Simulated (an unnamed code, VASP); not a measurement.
# MoSe2: VASP beside the unnamed code, part 2 of 2

Wanted: the spread between two codes on one cell, functional and k mesh. The cell is taken from a series of runs on this material, whose earlier steps may have relaxed, scaled, displaced or heated it; both programs get it as it stands.

VASP 6.6.1 and the unnamed code.

So far: Starting point; VASP: zone-centre phonons, LDA.

## (3) the unnamed code: zone-centre phonons, LDA

Level of this step: the unnamed code beside VASP: Kohn-Sham DFT, plane waves, LDA (unnamed code).

The unnamed code runs on its default PAW (the set named soft_2) files.

The same cell, functional (in two slightly different forms), mesh and smearing now go to the unnamed code, which takes its cutoff from its data sets.

File input.yaml:

```yaml
crystal:
  lattice:
    - [1.6266056441, 0.9391213701, 6.3432311287]
    - [-1.6266056441, 0.9391213701, 6.3432311287]
    - [0.0, -1.8782422493, 6.3432312013]
  atoms:
    - { symbol: Mo, position: [0.6668466813, 0.6668466813, 0.6668466813] }
    - { symbol: Se, position: [0.2465075804, 0.2465075804, 0.2465075804] }
    - { symbol: Se, position: [0.4204127382, 0.4204127382, 0.4204127382] }
total_charge: -0.06
kpoints:
  mp_grid: { grid: [12, 12, 12] }
hamiltonian:
  xc: lda
scf:
  occupations: { method: fermi_dirac, width: 0.1 }
  n_extra_bands: 9
output:
  eigenvalues: true
phonons:
  method: dfpt
```

Run with:

```console
$ dft run input.yaml --threads 4 --pin off --max-ram 8192MiB --backend cpu --events-out ev --progress --plain --runs-dir out
```

Numbers of over 12 decimals in the logs are rounded to 6 here.

What it wrote:

```text
scf.n_extra_bands = 9 over 24 filled bands (N_el = 46.1): the run solves 33 bands
Engine: dft, aarch64-unknown-linux-gnu
Pseudopotentials: kind: paw
Pseudopotential: Mo, paw, valence charge 14, recommended cutoff 420 eV (normal), Mo.paw
Pseudopotential: Se, paw, valence charge 16, recommended cutoff 420 eV (normal), Se.paw
Functional definition: SPW92
  exchange = slater_x
  correlation = pw_c
Crystal: 3 atoms, lattice volume = 58.139 Å³
Basis set: ecut = 420 eV, 1173 PW (Γ), exchange–correlation on 90×90×90 points (8 copies of the dense FFT grid, shifted against one another)
Bands: 33, of which v1, the nominal top of the filled ones, is band 23 counted from 1 (22 counted from 0)
Symmetry: 6 space group operations
k-points: 476 of 1728 (irreducible under 2 space group operations, time reversal used)
Non-local potential: Mo, projectors of the file, l = 0: 3, l = 1: 2, l = 2: 2, l = 3: 1
Non-local potential: Se, projectors of the file, l = 0: 2, l = 1: 2, l = 2: 3, l = 3: 1
PAW form: soft (Blöchl's): semilocal exchange-correlation on the pseudo side does not see the compensation charge
PAW frozen core: Mo, regenerated for the run's functional, and the local potential with it (the file was generated under x = pbe(κ = 0.804, μ = 0.219515), c = pbe(β = 0.066725))
PAW frozen core: Se, regenerated for the run's functional, and the local potential with it (the file was generated under x = pbe(κ = 0.804, μ = 0.219515), c = pbe(β = 0.066725))
PAW one-centre angular grid: Mo, 590 points (default); XC on 64 Gauss nodes
PAW one-centre angular grid: Se, 590 points (default); XC on 64 Gauss nodes
Initial density: superposition of atomic densities (neutral atoms scaled as one to the charged cell's electrons: chi_scale 0, normalization atom), corrected by the library's trained network
Initial wavefunctions: pseudopotential atomic-orbital guess
Functional: x = slater, c = lda
SCF iter   1: F=—  HF=-15610.745969 eV  |F-HF|=—  |Δ(HF+E_count)|=         —  Δρ=9.35e-3  dr2=5.45e-2  ethr=1.77e-3  ⟨swp⟩=5.3  Hψ=63073  notcnv=0  defer=322
preconditioner: auto → LDOS  [metal: Δε(μ)=0.009 eV  Ē_g=12.024 eV  σ=0.100 eV  W_gap=0.02  n_scr=22 (ndim 8)  ℏωp=20.7 eV  f_vac=0.030  D(μ)=0.42/eV (n_scr^D=2)  β→1.0]
SCF iter   2: F=—  HF=-15610.766217 eV  |F-HF|=—  |Δ(HF+E_count)|=   2.02e-2  Δρ=1.04e-2  dr2=2.03e-1  ethr=1.18e-4  ⟨swp⟩=2.8  Hψ=29989  notcnv=0  defer=820
SCF iter   3: F=—  HF=-15610.741434 eV  |F-HF|=—  |Δ(HF+E_count)|=   2.48e-2  Δρ=2.26e-3  dr2=8.31e-3  ethr=1.18e-4  ⟨swp⟩=2.0  Hψ=21226  notcnv=0  defer=820
SCF iter   4: F=—  HF=-15610.740235 eV  |F-HF|=—  |Δ(HF+E_count)|=   1.20e-3  Δρ=2.25e-4  dr2=7.67e-5  ethr=1.80e-5  ⟨swp⟩=2.1  Hψ=23407  notcnv=0  defer=820
SCF iter   5: F=—  HF=-15610.740182 eV  |F-HF|=—  |Δ(HF+E_count)|=   5.29e-5  Δρ=4.71e-5  dr2=2.74e-6  ethr=1.67e-7  ⟨swp⟩=2.0  Hψ=25413  notcnv=0  defer=820
SCF iter   6: F=—  HF=-15610.740137 eV  |F-HF|=—  |Δ(HF+E_count)|=   4.56e-5  Δρ=2.74e-5  dr2=1.40e-6  ethr=5.96e-9  ⟨swp⟩=2.0  Hψ=26032  notcnv=0  defer=820
SCF iter   7: F=—  HF=-15610.740136 eV  |F-HF|=—  |Δ(HF+E_count)|=   2.40e-7  Δρ=8.98e-6  dr2=7.12e-8  ethr=3.05e-9  ⟨swp⟩=1.9  Hψ=15998  notcnv=0  defer=820
SCF iter   8: F=—  HF=-15610.740136 eV  |F-HF|=—  |Δ(HF+E_count)|=   1.58e-8  Δρ=2.10e-6  dr2=3.36e-9  ethr=1.55e-10  ⟨swp⟩=2.0  Hψ=17918  notcnv=0  defer=820
SCF iter   9: F=—  HF=-15610.740136 eV  |F-HF|=—  |Δ(HF+E_count)|=  1.31e-10  Δρ=3.94e-7  dr2=1.24e-10  ethr=7.29e-12  ⟨swp⟩=2.1  Hψ=19310  notcnv=0  defer=820
SCF iter  10: F=-15610.740136 eV  HF=-15610.740136 eV  |F-HF|=7.28e-12  |Δ(HF+E_count)|=  3.64e-12  Δρ=1.01e-7  dr2=6.09e-12  ethr=1.00e-12  ⟨swp⟩=9.8  Hψ=90277  notcnv=0
SCF 1 converged in 10 iterations: F = -15610.740136 eV  dr2 = 6.09e-12
  greatest PAW one-centre occupation: 1.000 electrons in one spin orbital (limit 2), on the Se atom at site 1 (counted from 0), in its partial waves of l = 2
DFPT response loops at Γ: preconditioner auto → Kerker (q_TF=auto, 2.624 Å⁻¹) (partly filled bands, converged f_vac=0.026); β = 1.00, the filter's whole step (`scf.mixing.beta` (0.50) is not read by the response loops under this deck's `scf.mixing.preconditioner`; to damp them name `kerker` or `kerker_dos`, under which they read `scf.mixing.beta`, and type it under 1.00, their step now; both keys bind the ground state too); Broyden in place of MSR1
SCF converged after 10 iterations
Free energy (F): -15610.740136 eV
Harris-Foulkes:  -15610.740136 eV  (|F-HF|=7.28e-12)
Internal energy: -15610.724730 eV  (E = F + TS)
E sigma→0 (E₀):  -15610.732433 eV
Entropy (-TS):   -0.015407 eV (-5.136 meV/atom)
Fermi energy:    13.754734 eV
--- Per-component energies (eV) ---
  E_band       = -797.572051
  E_kinetic    = 684.827016
  E_local      = -5751.019190  (includes V_loc(G=0)·N_el)
  E_nonlocal   = -1029.464614
  E_hartree    = 2724.224423
  E_xc         = -392.535402
  E_vxc        = -429.433785  (∫ρ·V_xc dr)
  E_paw        = -6743.708877  (= ΣΔE_a)
  E_vpaw       = 279.070863  (= ΣTr[D̂ρ^β])
  E_aug_tail   = -0.001204  (compensation charges beyond the density's cutoff)
  E_ewald      = -5107.954422
  E_core_change = 4.907541  (= ΣΔE_core)
  E_smearing   = -0.015407  (= −TS)
  E_closure    = -0.000000  (closes the sum)
  E_deformation_potential = -1.149960  (in the stress; not in F)
  Σ components = -15610.740136   (vs F -15610.740136, Δ=0.00e0)
--- Band table (eV; the first three rows and the last of 476) ---
  k-point 0: bands = [... 19 lower, 11.2946, 11.2946, 11.6214, 12.1711, 15.3658, 15.3658, 15.8251, 15.8251, ... 6 higher]
  k-point 1: bands = [... 19 lower, 10.8610, 11.1237, 11.6388, 12.3436, 15.1608, 15.3049, 15.4962, 15.6937, ... 6 higher]
  k-point 2: bands = [... 19 lower, 10.6777, 10.7261, 11.6429, 12.1428, 14.4428, 15.2139, 15.3224, 15.8305, ... 6 higher]
  k-point 475: bands = [... 19 lower, 10.2611, 11.3342, 11.3342, 12.9288, 15.5253, 15.5253, 15.6215, 15.6215, ... 6 higher]
--- Phonons (Γ-DFPT): 6 representative perturbations + reference, on 476 of 1728 k-points (Σ response iterations 19) ---
  k mesh reduced under 2 symmetry operations, with k and −k counted as one. Each operation leaves every solved perturbation unchanged. A smaller set is not used because it would not reduce the number of displacements times k-points to solve
  ASR residual: 4.497e-4 → 0.000e0 eV/Å²; symmetrization residual: 1.059e-4 eV/Å²
  ASR residual per site (eV/Å²): 4.50e-4 1.97e-5 1.75e-5
  Γ frequencies (cm⁻¹): 0.00 0.00 0.00 171.92 171.92 245.25 288.79 288.79 346.87
  non-analytic LO–TO correction: not included (Born effective charges unavailable; polar crystals: no LO–TO splitting at Γ)
```

Run time: 3.8 min. Hardware: 4 threads of Arm Neoverse V2, shared host; peak memory 2.5 GiB.

## (4) Side by side

Known differences besides the potentials themselves: the two LDA forms differ slightly; the cutoff is 420 eV in the unnamed code and 500 eV in VASP; VASP's log shows a relativistic correction to its local exchange, the unnamed code's none. Total energies have different zeros and are not compared.

Compared:

| quantity | unnamed code | VASP | difference |
| --- | --- | --- | --- |
| optical mode 1 to 2 (cm⁻¹) | 171.9 | 172.5 | -0.34 % |
| optical mode 3 (cm⁻¹) | 245.2 | 246.4 | -0.48 % |
| optical mode 4 to 5 (cm⁻¹) | 288.8 | 289.7 | -0.31 % |
| optical mode 6 (cm⁻¹) | 346.9 | 348.8 | -0.57 % |

Modes are paired by rising frequency, not by their patterns, so a pair may set unlike modes beside each other; they are those without the splitting of longitudinal modes. The cell carries a charge of -0.06 e against a uniform background, so its pressure also hangs on how the neutralising background is counted, and in a defect's cell a gap may be the spacing between its levels.

## (5) What came out

- r.m.s. difference of the optical zone-centre modes, each program's sorted by frequency (zone-centre phonons, LDA): 1.1 cm⁻¹
- difference in optical mode 6 (zone-centre phonons, LDA): -0.6 %

**Reading.** The r.m.s. difference of the optical zone-centre modes, each program's sorted by frequency is 1.1 cm⁻¹ (zone-centre phonons, LDA). The data sets hold unlike numbers of valence electrons (46.06 in the unnamed code and 26.06 in VASP), so part of the differences may come from the potentials. Among the rows given in per cent, the largest difference of the zone-centre phonons, LDA pair is in optical mode 6, -0.6 %. Such differences can come from data sets, numerical settings and the points named under the comparisons, not from the functional's error against experiment.

[Lines on the potential files, build, host, timing and source positions are cut from VASP's logs without a mark.]

[Logs are printed without paths, hosts, clocks, repeated set-up lines and the standing remarks that a program may print on its own settings, such as how far it seeks lower states.]

[Hosts, paths, dates, database ids (printed as entryN), source tags and the programs' standing remarks are cut or masked in the printed files.]

[VASP runs that did not converge can be left out without a line of their own.]
